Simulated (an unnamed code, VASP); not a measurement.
# Cross-check of TiPO4 between VASP and the unnamed code

Wanted: the spread between two codes on one cell, functional and k mesh. The cell is taken from a series of runs on this material, whose earlier steps may have relaxed, scaled, displaced or heated it; both programs get it as it stands.

Calculated with the unnamed code; plane waves, with VASP 6.6.1 beside it; LDA.

### 1. The structure

The structure is orthorhombic, space group Cmcm (No. 63). The conventional cell has a = 5.414 Å, b = 7.922 Å, c = 5.649 Å, α = 90.00°, β = 90.00°, γ = 90.00°. Ti has 6 O at 1.92 to 2.03 Å nearest. Nearest to P lie 4 O at 1.53 to 1.58 Å. O has 1 P at 1.58 Å and 2 Ti at 2.03 Å nearest. Nearest to O lie 1 P at 1.53 Å and 1 Ti at 1.92 Å. Farther neighbours and most contacts between anions are not listed.

### 2. VASP: zone-centre phonons, LDA

Second derivatives magnify differences that forces hide, and they need a tight electronic threshold.

Lines of VASP's logs that name or quote its potential files are left out.

INCAR

```
SYSTEM = TiPO4
PREC = Accurate
ENCUT = 600
EDIFF = 1E-08
NELM = 120
ISMEAR = 0
SIGMA = 0.1
LREAL = .FALSE.
ALGO = Normal
GGA = PW92
NBANDS = 53
LASPH = .TRUE.
LORBIT = 11
LWAVE = .FALSE.
LCHARG = .FALSE.
ISIF = 2
IBRION = 8
GGA_COMPAT = .FALSE.
KPAR = 2
```

POSCAR

```
TiPO4
1.0
    2.7071014524     -3.9609755395      0.0000000000
    2.7071014524      3.9609755395      0.0000000000
    0.0000000000      0.0000000000      5.6487633723
Ti P O
2 2 8
Direct
    0.0000000000      0.0000000000      0.0000000000
    0.0000000000      0.0000000000      0.5000000000
    0.6488947665      0.3511052335      0.2500000000
    0.3511052335      0.6488947665      0.7500000000
    0.7655584719      0.7040902790      0.2500000000
    0.2344415281      0.2959097210      0.7500000000
    0.7040902790      0.7655584719      0.7500000000
    0.2959097210      0.2344415281      0.2500000000
    0.7583971191      0.2416028809      0.0270522417
    0.2416028809      0.7583971191      0.5270522417
    0.2416028809      0.7583971191      0.9729477583
    0.7583971191      0.2416028809      0.4729477583
```

KPOINTS

```
Automatic mesh
0
Gamma
4 4 4
0 0 0
```

The projector-augmented-wave data sets are Ti_sv, P and O (LDA family, release 64).

The run is started by

```bash
$ mpirun -np 2 vasp_std
```

The log of the run:

```text
[banner, memory and clock lines left out]
running    2 mpi-ranks, on    1 nodes
 distrk:  each k-point on    1 cores,    2 groups
 distr:  one band on    1 cores,    1 groups

 POSCAR found type information on POSCAR TiP O
 POSCAR found :  3 types and      12 ions
|                                                                             |
|               ----> ADVICE to this user running VASP <----                  |
|                                                                             |
|     You enforced a specific xc type in the INCAR file but a different       |
|     [... a line on the potential file left out ...]
|     I HOPE YOU KNOW WHAT YOU ARE DOING!                                     |
|                                                                             |

 LDA part: xc-table for (Slater(with rela. corr.)+PW92), standard interpolation
 POSCAR, INCAR and KPOINTS ok, starting setup
 FFT: planning ... GRIDC
 FFT: planning ... GRID_SOFT
 FFT: planning ... GRID
 WAVECAR not read
 entering main loop
       N       E                     dE             d eps       ncg     rms          rms(c)
DAV:   1     0.107084242652E+04    0.10708E+04   -0.45049E+04  2226   0.186E+03
DAV:   2     0.430579396602E+02   -0.10278E+04   -0.96112E+03  2394   0.517E+02
DAV:   3    -0.113642075782E+03   -0.15670E+03   -0.15318E+03  2809   0.201E+02
DAV:   4    -0.122744581123E+03   -0.91025E+01   -0.90607E+01  3479   0.454E+01
DAV:   5    -0.123073644467E+03   -0.32906E+00   -0.32883E+00  3060   0.739E+00    0.404E+01
DAV:   6    -0.106205454118E+03    0.16868E+02   -0.75156E+01  3366   0.580E+01    0.164E+01
DAV:   7    -0.106457905210E+03   -0.25245E+00   -0.77291E+00  3043   0.155E+01    0.916E+00
DAV:   8    -0.106328268270E+03    0.12964E+00   -0.47058E-01  3196   0.527E+00    0.231E+00
DAV:   9    -0.106322553723E+03    0.57145E-02   -0.85402E-02  3120   0.204E+00    0.836E-01
DAV:  10    -0.106323588315E+03   -0.10346E-02   -0.18504E-02  2692   0.649E-01    0.321E-01
DAV:  11    -0.106323269482E+03    0.31883E-03   -0.27225E-03  3098   0.345E-01    0.122E-01
DAV:  12    -0.106323276359E+03   -0.68771E-05   -0.35512E-04  3316   0.168E-01    0.304E-02
DAV:  13    -0.106323266453E+03    0.99062E-05   -0.56085E-05  3023   0.495E-02    0.163E-02
DAV:  14    -0.106323266091E+03    0.36222E-06   -0.73467E-06  2668   0.137E-02    0.394E-03
DAV:  15    -0.106323266068E+03    0.22384E-07   -0.70222E-07  3388   0.653E-03    0.236E-03
DAV:  16    -0.106323266056E+03    0.11932E-07   -0.13727E-07  2844   0.255E-03    0.120E-03
DAV:  17    -0.106323266055E+03    0.94860E-09   -0.15611E-08  1591   0.939E-04
   1 F= -.10632327E+03 E0= -.10631242E+03  d E =-.216945E-01
 Linear response reoptimize wavefunctions to high precision
DAV:   1    -0.106323266055E+03    0.27376E-09   -0.79670E-09  1764   0.899E-04
DAV:   2    -0.106323266055E+03   -0.17644E-09   -0.19149E-09  1423   0.255E-04
DAV:   3    -0.106323266055E+03   -0.53660E-10   -0.46192E-10  1428   0.132E-04
 Linear response DOF=          12
 Linear response progress:
  Degree of freedom:   1/ 12
       N       E                     dE             d eps       ncg     rms          rms(c)
RMM:   1    -0.818164101711E+00   -0.81816E+00   -0.28642E+00  2639   0.610E+01
RMM:   2    -0.783368350700E+00    0.34796E-01   -0.14086E-01  4324   0.194E+00    0.238E-01
RMM:   3    -0.782468063470E+00    0.90029E-03   -0.32020E-02  5285   0.516E-01    0.119E-01
RMM:   4    -0.782737908345E+00   -0.26984E-03   -0.15232E-02  5635   0.244E-01    0.368E-02
RMM:   5    -0.783395052144E+00   -0.65714E-03   -0.20563E-03  6088   0.992E-02    0.265E-02
RMM:   6    -0.784023214437E+00   -0.62816E-03   -0.43380E-04  5780   0.468E-02    0.123E-02
RMM:   7    -0.784279846558E+00   -0.25663E-03   -0.14097E-04  5775   0.288E-02    0.140E-02
RMM:   8    -0.784421118926E+00   -0.14127E-03   -0.57755E-05  5534   0.174E-02    0.999E-04
RMM:   9    -0.784401711146E+00    0.19408E-04   -0.22935E-05  6207   0.954E-03    0.804E-04
RMM:  10    -0.784415877570E+00   -0.14166E-04   -0.10039E-05  6131   0.529E-03    0.270E-04
RMM:  11    -0.784419343188E+00   -0.34656E-05   -0.59158E-06  6329   0.328E-03    0.138E-04
RMM:  12    -0.784421814831E+00   -0.24716E-05   -0.49152E-06  6250   0.214E-03    0.897E-05
RMM:  13    -0.784422548704E+00   -0.73387E-06   -0.27284E-06  6311   0.149E-03    0.652E-05
RMM:  14    -0.784419883220E+00    0.26655E-05   -0.20663E-06  6215   0.111E-03    0.537E-05
RMM:  15    -0.784420090385E+00   -0.20716E-06   -0.19965E-06  6167   0.867E-04    0.212E-05
RMM:  16    -0.784420472800E+00   -0.38241E-06   -0.56691E-07  6410   0.699E-04    0.960E-06
RMM:  17    -0.784420513684E+00   -0.40885E-07   -0.94903E-07  6517   0.586E-04    0.193E-05
RMM:  18    -0.784420441226E+00    0.72458E-07   -0.29100E-07  6555   0.506E-04    0.249E-05
[...]
RMM:  22    -0.365542319945E+00    0.18101E-08   -0.31053E-07  8531   0.209E-04    0.180E-06
RMM:  23    -0.365542322900E+00   -0.29553E-08   -0.40494E-07  8577   0.209E-04    0.119E-06
RMM:  24    -0.365542323877E+00   -0.97734E-09   -0.34315E-07  8489   0.209E-04    0.135E-06
RMM:  25    -0.365542324349E+00   -0.47189E-09   -0.40396E-07  8478   0.209E-04    0.123E-06
RMM:  26    -0.365542324381E+00   -0.31607E-10   -0.37427E-07  8472   0.209E-04    0.135E-06
 first order change of Fermi-energy   0.25327E+00
[...]
RMM:  16    -0.368398159309E+00   -0.82703E-08   -0.31897E-08  9857   0.226E-04    0.546E-06
 first order change of Fermi-energy   0.80433E-04
 force on displaced ion       5 direction 3 :  -0.003  -0.003 -14.407
 Linear response progress:
  Degree of freedom:  10/ 12
       N       E                     dE             d eps       ncg     rms          rms(c)
RMM:   1    -0.371098866057E+00   -0.37110E+00    0.15849E-01  7939   0.216E+00
RMM:   2    -0.362452266692E+00    0.86466E-02   -0.13153E-02  7065   0.387E-01    0.166E-01
RMM:   3    -0.363769450461E+00   -0.13172E-02   -0.14641E-03  7123   0.142E-01    0.851E-02
RMM:   4    -0.365326157416E+00   -0.15567E-02   -0.64561E-04  6885   0.913E-02    0.167E-02
RMM:   5    -0.365394640247E+00   -0.68483E-04   -0.60539E-05  8192   0.251E-02    0.805E-03
RMM:   6    -0.365373574505E+00    0.21066E-04   -0.88923E-06  7855   0.109E-02    0.104E-02
RMM:   7    -0.365364486979E+00    0.90875E-05   -0.21284E-06  7481   0.655E-03    0.133E-03
RMM:   8    -0.365387668410E+00   -0.23181E-04   -0.86239E-07  8395   0.314E-03    0.612E-04
RMM:   9    -0.365383935106E+00    0.37333E-05   -0.29397E-07  8856   0.152E-03    0.234E-04
RMM:  10    -0.365384719317E+00   -0.78421E-06   -0.38850E-07  9050   0.779E-04    0.799E-05
RMM:  11    -0.365384173878E+00    0.54544E-06   -0.71717E-08  9297   0.473E-04    0.334E-05
RMM:  12    -0.365384320802E+00   -0.14692E-06   -0.18703E-07  9367   0.328E-04    0.169E-05
RMM:  13    -0.365384366081E+00   -0.45279E-07   -0.12936E-07  9564   0.264E-04    0.571E-06
RMM:  14    -0.365384331826E+00    0.34255E-07   -0.11371E-07  9592   0.234E-04    0.365E-06
RMM:  15    -0.365384336047E+00   -0.42214E-08   -0.96998E-08  9732   0.221E-04    0.200E-06
 first order change of Fermi-energy  -0.79084E-04
 force on displaced ion       9 direction 1 :  -7.099   0.001  -0.000
 Linear response progress:
  Degree of freedom:  11/ 12
       N       E                     dE             d eps       ncg     rms          rms(c)
RMM:   1    -0.398684888525E+00   -0.39868E+00    0.63482E-02  6055   0.261E+00
RMM:   2    -0.365345246026E+00    0.33340E-01   -0.26158E-02  4864   0.720E-01    0.451E-01
RMM:   3    -0.366995956009E+00   -0.16507E-02   -0.62051E-03  4976   0.351E-01    0.397E-01
RMM:   4    -0.367460511839E+00   -0.46456E-03   -0.14221E-03  5126   0.236E-01    0.343E-01
RMM:   5    -0.367992722951E+00   -0.53221E-03   -0.12138E-03  4878   0.168E-01    0.865E-02
RMM:   6    -0.368590384103E+00   -0.59766E-03   -0.50349E-04  5746   0.832E-02    0.390E-02
RMM:   7    -0.368588549153E+00    0.18350E-05   -0.11939E-04  5834   0.430E-02    0.141E-02
RMM:   8    -0.368573308461E+00    0.15241E-04   -0.47363E-05  6227   0.231E-02    0.685E-03
RMM:   9    -0.368567250931E+00    0.60575E-05   -0.12384E-05  5936   0.122E-02    0.538E-03
RMM:  10    -0.368562255839E+00    0.49951E-05   -0.38110E-06  5805   0.754E-03    0.137E-03
RMM:  11    -0.368566281562E+00   -0.40257E-05   -0.91111E-07  6343   0.407E-03    0.809E-04
RMM:  12    -0.368566544611E+00   -0.26305E-06    0.15508E-07  6260   0.222E-03    0.209E-04
RMM:  13    -0.368567783473E+00   -0.12389E-05   -0.17785E-06  6339   0.127E-03    0.833E-05
RMM:  14    -0.368567512764E+00    0.27071E-06   -0.41252E-09  6264   0.758E-04    0.793E-05
[...]
RMM:  18    -0.368567568721E+00    0.83969E-08    0.30070E-07  6614   0.232E-04    0.423E-06
RMM:  19    -0.368567573881E+00   -0.51602E-08    0.17329E-07  6638   0.212E-04    0.261E-06
RMM:  20    -0.368567577241E+00   -0.33602E-08    0.25416E-07  6688   0.203E-04    0.120E-06
RMM:  21    -0.368567574856E+00    0.23854E-08    0.33219E-07  6683   0.198E-04    0.912E-07
RMM:  22    -0.368567575762E+00   -0.90620E-09    0.40625E-07  6688   0.195E-04    0.728E-07
RMM:  23    -0.368567575115E+00    0.64669E-09    0.26032E-07  6708   0.194E-04    0.835E-07
RMM:  24    -0.368567575352E+00   -0.23678E-09    0.38191E-07  6657   0.193E-04    0.528E-07
RMM:  25    -0.368567575794E+00   -0.44195E-09    0.46731E-08  6697   0.193E-04    0.603E-07
 first order change of Fermi-energy  -0.65038E+00
 force on displaced ion       9 direction 2 :   0.000 -26.472 -15.561
 Linear response progress:
  Degree of freedom:  12/ 12
       N       E                     dE             d eps       ncg     rms          rms(c)
RMM:   1    -0.394941995509E+00   -0.39494E+00    0.20665E-01  6142   0.237E+00
RMM:   2    -0.365484898047E+00    0.29457E-01   -0.26390E-02  4759   0.612E-01    0.525E-01
RMM:   3    -0.366149159475E+00   -0.66426E-03   -0.63474E-03  4724   0.313E-01    0.284E-01
RMM:   4    -0.367679491775E+00   -0.15303E-02   -0.10959E-03  4778   0.206E-01    0.343E-01
RMM:   5    -0.367398670539E+00    0.28082E-03   -0.86427E-04  4512   0.149E-01    0.889E-02
RMM:   6    -0.367875699881E+00   -0.47703E-03   -0.18178E-04  4942   0.572E-02    0.251E-02
RMM:   7    -0.367843585132E+00    0.32115E-04   -0.36020E-05  5422   0.247E-02    0.990E-03
RMM:   8    -0.367789840152E+00    0.53745E-04   -0.15696E-05  5575   0.140E-02    0.439E-03
RMM:   9    -0.367796305344E+00   -0.64652E-05   -0.50194E-06  5568   0.665E-03    0.194E-03
RMM:  10    -0.367791959213E+00    0.43461E-05   -0.43971E-06  6176   0.329E-03    0.703E-04
RMM:  11    -0.367799344378E+00   -0.73852E-05   -0.29797E-06  6081   0.171E-03    0.239E-04
RMM:  12    -0.367798531559E+00    0.81282E-06   -0.11745E-06  6359   0.969E-04    0.119E-04
RMM:  13    -0.367799074199E+00   -0.54264E-06   -0.93157E-07  6361   0.579E-04    0.544E-05
RMM:  14    -0.367798997073E+00    0.77126E-07   -0.61272E-07  6337   0.398E-04    0.183E-05
[...]
RMM:  26    -0.367798967147E+00    0.77191E-09    0.18402E-07  6703   0.209E-04    0.270E-07
RMM:  27    -0.367798967669E+00   -0.52239E-09   -0.62153E-07  6693   0.209E-04    0.448E-07
RMM:  28    -0.367798967228E+00    0.44165E-09    0.32821E-07  6723   0.209E-04    0.228E-07
RMM:  29    -0.367798967706E+00   -0.47836E-09   -0.85990E-07  6733   0.209E-04    0.451E-07
RMM:  30    -0.367798967190E+00    0.51593E-09    0.29237E-07  6750   0.209E-04    0.397E-07
RMM:  31    -0.367798966974E+00    0.21639E-09   -0.90083E-07  6745   0.209E-04    0.411E-07
RMM:  32    -0.367798966986E+00   -0.11858E-10    0.35353E-07  6758   0.209E-04    0.346E-07
RMM:  33    -0.367798967324E+00   -0.33854E-09   -0.92914E-07  6765   0.209E-04    0.399E-07
 first order change of Fermi-energy  -0.70058E-01
 force on displaced ion       9 direction 3 :   0.000 -15.504 -29.783
 Linear response finished
```

(Part 1 of 2 ends here.)

[Lines on the potential files, build, host, timing and source positions are cut from VASP's logs without a mark.]

[Logs are printed without paths, hosts, clocks, repeated set-up lines and the standing remarks that a program may print on its own settings, such as how far it seeks lower states.]

[Hosts, paths, dates, database ids (printed as entryN), source tags and the programs' standing remarks are cut or masked in the printed files.]

[VASP runs that did not converge can be left out without a line of their own.]
